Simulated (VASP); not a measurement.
# Si31Mo (a cell with a defect) in VASP: further runs

Aim: see how the results for Si31Mo (a cell with a defect) move with the level of theory and the settings. Levels: PBE, r2SCAN. Tasks: single point.

Program: VASP 6.6.1. These are calculated values, not measurements. Logs are shortened: lines on timing, memory, paths and dates and some standing lists are left out, and cuts for length are marked.

## 1. The cell of the first run

The cell holds a defect, 32 atoms: a = 9.474 Å, b = 9.474 Å, c = 9.474 Å, α = 109.47°, β = 109.47°, γ = 109.47°.

## 2. Single point, PBE

INCAR reads:

```
SYSTEM = Si31Mo
ALGO = Normal
EDIFF = 1E-6
ENCUT = 400
GGA = PE
GGA_COMPAT = .FALSE.
ISIF = 2
ISMEAR = 0
LASPH = .TRUE.
LCHARG = .TRUE.
LELF = .TRUE.
LREAL = Auto
LVHAR = .TRUE.
LWAVE = .FALSE.
NBANDS = 91
NELECT = 140.0
NELM = 120
PREC = Accurate
SIGMA = 0.01
```

KPOINTS reads:

```
Automatic mesh
0
Gamma
  1 1 1
  0.25 0.25 0.25
```

POSCAR reads:

```
Si31Mo
1.0
   -5.4697269702      5.4697269702      5.4697269702
    5.4697269702     -5.4697269702      5.4697269702
    5.4697269702      5.4697269702     -5.4697269702
Si Mo
31 1
Direct
    0.0003057532     -0.0000633634      0.2498898290
    0.0004753705      0.2505215323     -0.0005068800
   -0.0004770201      0.4995471154      0.7496769292
   -0.0004002290      0.7502810479      0.4990333753
    0.2508950348     -0.0000992824     -0.0007629295
    0.2491992162      0.2489466038      0.7477691351
    0.2493759970      0.4999567021      0.4992244646
    0.2491681126      0.7484903432      0.2482323617
    0.5000566353     -0.0006796006      0.7497063458
    0.4998755704      0.2487291096      0.4989965280
    0.4999235729      0.4994252247      0.2481012573
    0.5000638466      0.7502335522     -0.0011108907
    0.7505391583     -0.0006474973      0.4990961605
    0.7490410876      0.2489537325      0.2483028654
    0.7504952621      0.4995927058     -0.0013696136
    0.7503149144      0.7500120821      0.7493249729
   -0.0002178651     -0.0004339596      0.4988765228
   -0.0011172454      0.2500526145      0.2495518016
   -0.0001971604      0.4993379646     -0.0010449219
    0.0011709466      0.7511358837      0.7505780023
    0.2502415485     -0.0017806946      0.2491966293
    0.2502922771      0.2498451532     -0.0024946100
    0.2483739581      0.4997584716      0.7488471391
    0.2483855222      0.7495283359      0.4990154104
    0.4999165083     -0.0005183209     -0.0010454182
    0.4998962476      0.2479897861      0.7487166987
    0.4999546293      0.7492850912      0.2476014353
    0.7516856869      0.0009726736      0.7507324068
    0.7496797552      0.2481053414      0.4989392700
    0.7497814549      0.4996395367      0.2474550288
    0.7515429563      0.7512096416      0.0001468385
    0.4996947332      0.4993111131      0.4987004546
```

Potentials or basis: VASP PAW PBE potentials, release 64 (Si, Mo_sv).

Command:

```console
> cat potpaw_PBE.64/Si/POTCAR potpaw_PBE.64/Mo_sv/POTCAR > POTCAR
> mpirun -np 1 vasp_std > vasp.out
```

OUTCAR:

```text
SYSTEM = Si31Mo
   EDIFF = 1E-6
   ENCUT = 400
   GGA = PE
   ISIF = 2
   ISMEAR = 0
   LASPH = .TRUE.
   LREAL = Auto
   NELECT = 140.0
   NELM = 120
   PREC = Accurate

 ion  position               nearest neighbor table
   1  0.000  1.000  0.250-  31 2.36  17 2.36  18 2.38  21 2.38
   2  0.000  0.251  0.999-  28 2.36  19 2.36  22 2.38  18 2.38
   3  1.000  0.500  0.750-  23 2.36  19 2.36  29 2.37  20 2.38
   4  1.000  0.750  0.499-  24 2.36  17 2.36  30 2.37  20 2.38
   5  0.251  1.000  0.999-  20 2.36  25 2.36  22 2.38  21 2.38
   6  0.249  0.249  0.748-  22 2.36  17 2.36  26 2.38  23 2.38
[... 24 lines left out ...]
  31  0.752  0.751  0.000-   1 2.36  16 2.37  12 2.38  15 2.38
  32  0.500  0.499  0.499-  16 2.37   7 2.38  11 2.38  10 2.38

  LATTYP: Found a body centered cubic cell.
 ALAT       =    10.9394539404

  Lattice vectors:

 A1 = (  -5.4697269702,   5.4697269702,   5.4697269702)
 A2 = (   5.4697269702,  -5.4697269702,   5.4697269702)
 A3 = (   5.4697269702,   5.4697269702,  -5.4697269702)

Analysis of symmetry for initial positions (statically):
=====================================================================
 Subroutine PRICEL returns:
 Original cell was already a primitive cell.

 Routine SETGRP: Setting up the symmetry group for a
 body centered cubic supercell.

 Subroutine GETGRP returns: Found  1 space group operations
 (whereof  1 operations were pure point group operations)
 out of a pool of 48 trial point group operations.

The static configuration has the point symmetry C_1 .

Analysis of symmetry for dynamics (positions and initial velocities):
=====================================================================
 Subroutine PRICEL returns:
 Original cell was already a primitive cell.

 Routine SETGRP: Setting up the symmetry group for a
 body centered cubic supercell.

 Subroutine GETGRP returns: Found  1 space group operations
 (whereof  1 operations were pure point group operations)
 out of a pool of 48 trial point group operations.

The dynamic configuration has the point symmetry C_1 .

 Subroutine INISYM returns: Found  1 space group operations
 (whereof  1 operations are pure point group operations),
 and found     1 'primitive' translations

----------------------------------------------------------------------------------------

                                     Primitive cell

  volume of cell :     654.5713

  direct lattice vectors                    reciprocal lattice vectors
    -5.469726970  5.469726970  5.469726970     0.000000000  0.091412241  0.091412241
     5.469726970 -5.469726970  5.469726970     0.091412241  0.000000000  0.091412241
     5.469726970  5.469726970 -5.469726970     0.091412241  0.091412241  0.000000000

  length of vectors
     9.473845016  9.473845016  9.473845016     0.129276431  0.129276431  0.129276431

  position of ions in fractional coordinates (direct lattice)
     0.000305753  0.999936637  0.249889829
     0.000475370  0.250521532  0.999493120
     0.999522980  0.499547115  0.749676929
     0.999599771  0.750281048  0.499033375
     0.250895035  0.999900718  0.999237071
     0.249199216  0.248946604  0.747769135
[... 24 lines left out ...]
     0.751542956  0.751209642  0.000146839
     0.499694733  0.499311113  0.498700455

  ion indices of the primitive-cell ions
   primitive index   ion index
                 1           1
                 2           2
                 3           3
                 4           4
                 5           5
                 6           6
[... 24 lines left out ...]
                31          31
                32          32

----------------------------------------------------------------------------------------

 KPOINTS: Automatic mesh

Automatic generation of k-mesh.
 Grid dimensions read from file:
 generate k-points for:    1    1    1

 Generating k-lattice:

  Cartesian coordinates                     Fractional coordinates (reciprocal lattice)
     0.000000000  0.091412241  0.091412241     1.000000000  0.000000000  0.000000000
     0.091412241  0.000000000  0.091412241     0.000000000  1.000000000  0.000000000
     0.091412241  0.091412241  0.000000000     0.000000000  0.000000000  1.000000000

  Length of vectors
     0.129276431  0.129276431  0.129276431

  Shift w.r.t. Gamma in fractional coordinates (k-lattice)
     0.250000000  0.250000000  0.250000000

 Subroutine IBZKPT returns following result:
 ===========================================

 Found      1 irreducible k-points:

 Following reciprocal coordinates:
            Coordinates               Weight
  0.250000  0.250000  0.250000      2.000000
   k-points           NKPTS =      1   k-points in BZ     NKDIM =      1   number of bands    NBANDS=     91
   number of dos      NEDOS =    301   number of ions     NIONS =     32
   total plane-waves  NPLWV = 262144
   dimension x,y,z NGX =    64 NGY =   64 NGZ =   64
   dimension x,y,z NGXF=   128 NGYF=  128 NGZF=  128
   ions per type =              31   1
   NGX,Y,Z   is equivalent  to a cutoff of  11.23, 11.23, 11.23 a.u.
   NGXF,Y,Z  is equivalent  to a cutoff of  22.46, 22.46, 22.46 a.u.
 SYSTEM =  Si31Mo
   PREC   = accura    normal or accurate (medium, high low for compatibility)
   ISTART =      0    job   : 0-new  1-cont  2-samecut
   ICHARG =      2    charge: 1-file 2-atom 10-const
   ISPIN  =      1    spin polarized calculation?
   LNONCOLLINEAR =      F non collinear calculations
   LSORBIT =      F    spin-orbit coupling
   LASPH  =      T    aspherical Exc in radial PAW
   ENCUT  =  400.0 eV  29.40 Ry    5.42 a.u.  15.45 15.45 15.45*2*pi/ulx,y,z
   NELM   =    120;   NELMIN=  2; NELMDL= -5     # of ELM steps
   EDIFF  = 0.1E-05   stopping-criterion for ELM
   LREAL  =      T    real-space projection
   EDIFFG = 0.1E-04   stopping-criterion for IOM
   NSW    =      0    number of steps for IOM
   IBRION =     -1    ionic relax: 0-MD 1-quasi-New 2-CG
   NFREE  =      0    steps in history (QN), initial steepest desc. (CG)
   ISIF   =      2    stress and relaxation
   ISYM   =      2    0-nonsym 1-usesym 2-fastsym
   POTIM  = 0.5000    time-step for ionic-motion
   TEBEG  =    0.0;   TEEND  =   0.0 temperature during run
   PSTRESS=    0.0 pullay stress
   NELECT =     140.0000    total number of electrons
   NUPDOWN=      -1.0000    fix difference up-down
   EMIN   =  10.00;   EMAX   =-10.00  energy-range for DOS
   EFERMI =   0.00;   METHOD = LEGACY
   ISMEAR =     0;   SIGMA  =   0.01  broadening in eV -4-tet -1-fermi 0-gaus
   EFERMI_NEDOS =   21; number of points for ismear=-14 and -15
   IALGO  =     38    algorithm
   IMIX   =      4    mixing-type and parameters
     AMIX     =   0.40;   BMIX     =  1.00
     AMIX_MAG =   1.60;   BMIX_MAG =  1.00
  volume/ion in A,a.u.               =      20.46       138.04
  Fermi-wavevector in a.u.,A,eV,Ry     =   0.979036  1.850109 13.041333  0.958511
  Thomas-Fermi vector in A             =   2.109858
   LORBIT       =      0    0 simple, 1 ext, 2 COOP (PROOUT), +10 PAW based schemes
   GGA     = PE    functional components
   LHFCALC =     F    Hartree Fock is set to
   AEXX    =    0.0000 exact exchange contribution
   IVDW    =     0    specifies the selected vdW correction
   LEPSILON=     F    determine dielectric tensor
   LRPA    =     F    only Hartree local field effects (RPA)
 non-spin polarized calculation
 Gauss-broadening in eV      SIGMA  =   0.01
  energy-cutoff  :      400.00
  volume of cell :      654.57
 maximum number of plane-waves:     11872
 NGX is ok and might be reduce to    64
   NGX = 31   NGY = 31   NGZ = 31

 number of electron     139.9999980 magnetization

 Free energy of the ion-electron system (eV)
  ---------------------------------------------------
  ext. energy  EPLUGINS =         0.00000000
  ---------------------------------------------------
  free energy    TOTEN  =      -162.61037517 eV

  energy without entropy =     -162.61037517  energy(sigma->0) =     -162.61037517

 E-fermi :   6.0738     XC(G=0):  -9.4531

 val. band max:        5.8973006650   @ k =   0.2500   0.2500   0.2500
 cond. band min:       7.0253631949   @ k =   0.2500   0.2500   0.2500
 fundamental gap:      1.1280625299
 Fermi energy:         6.0737951466

 k-point     1 :       0.2500    0.2500    0.2500
  band No.  band energies     occupation
      1     -53.4124      2.00000
      2     -27.6259      2.00000
      3     -27.6257      2.00000
      4     -27.6250      2.00000
      5      -5.4274      2.00000
      6      -5.4270      2.00000
[... 74 lines left out ...]
     81       7.4740      0.00000
     82       7.4742      0.00000
 [bands above 82 left out]

------------------------ aborting loop because EDIFF is reached ----------------------------------------

  FORCE on cell =-STRESS in cart. coord.  units (eV):
  Direction    XX          YY          ZZ          XY          YZ          ZX
  --------------------------------------------------------------------------------------
  -------------------------------------------------------------------------------------
  Total       21.1297754     21.1156589     21.1165309      0.0231652      0.0183729      0.0137455
  in kB       51.7188104     51.6842579     51.6863922      0.0567008      0.0449709      0.0336446
  external PRESSURE =      51.6964868 kB  Pullay stress =       0.0000000 kB

 VOLUME and BASIS-vectors are now :
 -----------------------------------------------------------------------------
  energy-cutoff  :      400.00
  volume of cell :      654.57
      direct lattice vectors                 reciprocal lattice vectors
    -5.469726970  5.469726970  5.469726970     0.000000000  0.091412241  0.091412241
     5.469726970 -5.469726970  5.469726970     0.091412241  0.000000000  0.091412241
     5.469726970  5.469726970 -5.469726970     0.091412241  0.091412241  0.000000000

 POSITION                                       TOTAL-FORCE (eV/Angst)
 -----------------------------------------------------------------------------------
      6.83454     -4.10088      4.10422         0.000017      0.002975     -0.001259
      6.83464      4.09927     -4.09407         0.002184     -0.001278      0.000564
      1.36580      6.83526      4.09898        -0.000107     -0.001014      0.004223
      1.36587      4.09328      6.84179         0.001919      0.000047      0.000735
      9.56241      1.36870      1.37596         0.000818      0.002566      0.000520
      4.08871      4.09147     -1.36537         0.005363      0.003699     -0.002203
[... 24 lines left out ...]
     -0.00102      0.00263      8.21884         0.000379      0.002239     -0.001686
      2.72566      2.72985      2.73653         0.002518      0.002583     -0.001498
 -----------------------------------------------------------------------------------
    total drift:                               -0.026638     -0.015483      0.012994

  FREE ENERGIE OF THE ION-ELECTRON SYSTEM (eV)
  ---------------------------------------------------
  free  energy   TOTEN  =      -162.6103751737 eV

  energy  without entropy=     -162.6103751737  energy(sigma->0) =     -162.61037517
```

Run time: 4.5 min. Hardware: 1 thread of Intel Xeon 8259CL, shared host; peak memory 0.53 GiB.

Results:

| Item | Value |
| --- | --- |
| Free energy | -162.6104 eV |
| Largest force | 0.028 eV/Å |

Forces in eV/Å, atoms in the order of the input:
```
Si   0.000  0.003 -0.001
Si   0.002 -0.001  0.001
Si   0.000 -0.001  0.004
Si   0.002  0.000  0.001
Si   0.001  0.003  0.001
Si   0.005  0.004 -0.002
Si   0.007 -0.013 -0.017
Si   0.001  0.003  0.002
Si  -0.003 -0.001 -0.001
Si  -0.014  0.010 -0.007
Si  -0.006 -0.009  0.013
Si  -0.002 -0.006  0.002
Si  -0.001 -0.001  0.002
Si  -0.001 -0.003 -0.002
Si  -0.001  0.001  0.003
Si   0.011  0.017  0.020
Si  -0.006  0.000  0.002
Si   0.001 -0.004  0.002
Si   0.001 -0.003  0.004
Si   0.006 -0.003 -0.002
Si   0.004  0.000  0.000
Si   0.002  0.001 -0.002
Si  -0.004 -0.002  0.001
Si  -0.002  0.003 -0.006
Si   0.003  0.003  0.002
Si  -0.002  0.000  0.002
Si  -0.005  0.000 -0.001
Si  -0.002  0.000 -0.004
Si   0.001  0.000 -0.010
Si   0.001 -0.005 -0.005
Si   0.000  0.002 -0.002
Mo   0.003  0.003 -0.001
```

Levels at points of the mesh, in eV from the Fermi level:
```tsv
k point	band 66	band 67	band 68	band 69	band 70	band 71	band 72	band 73	band 74	band 75
(0.25, 0.25, 0.25)	-1.20	-1.20	-1.19	-0.18	-0.18	0.95	0.95	0.95	1.01	1.02
```

Caveat: the k points lie up to 0.81 Å⁻¹ apart, too coarse for converged energies, forces and pressures; the cell carries a net charge on a neutralising background, which shifts energy and pressure; the cell is charged against a uniform background, so pressure and absolute levels hang on convention.

(Continued in part 2 of 3.)
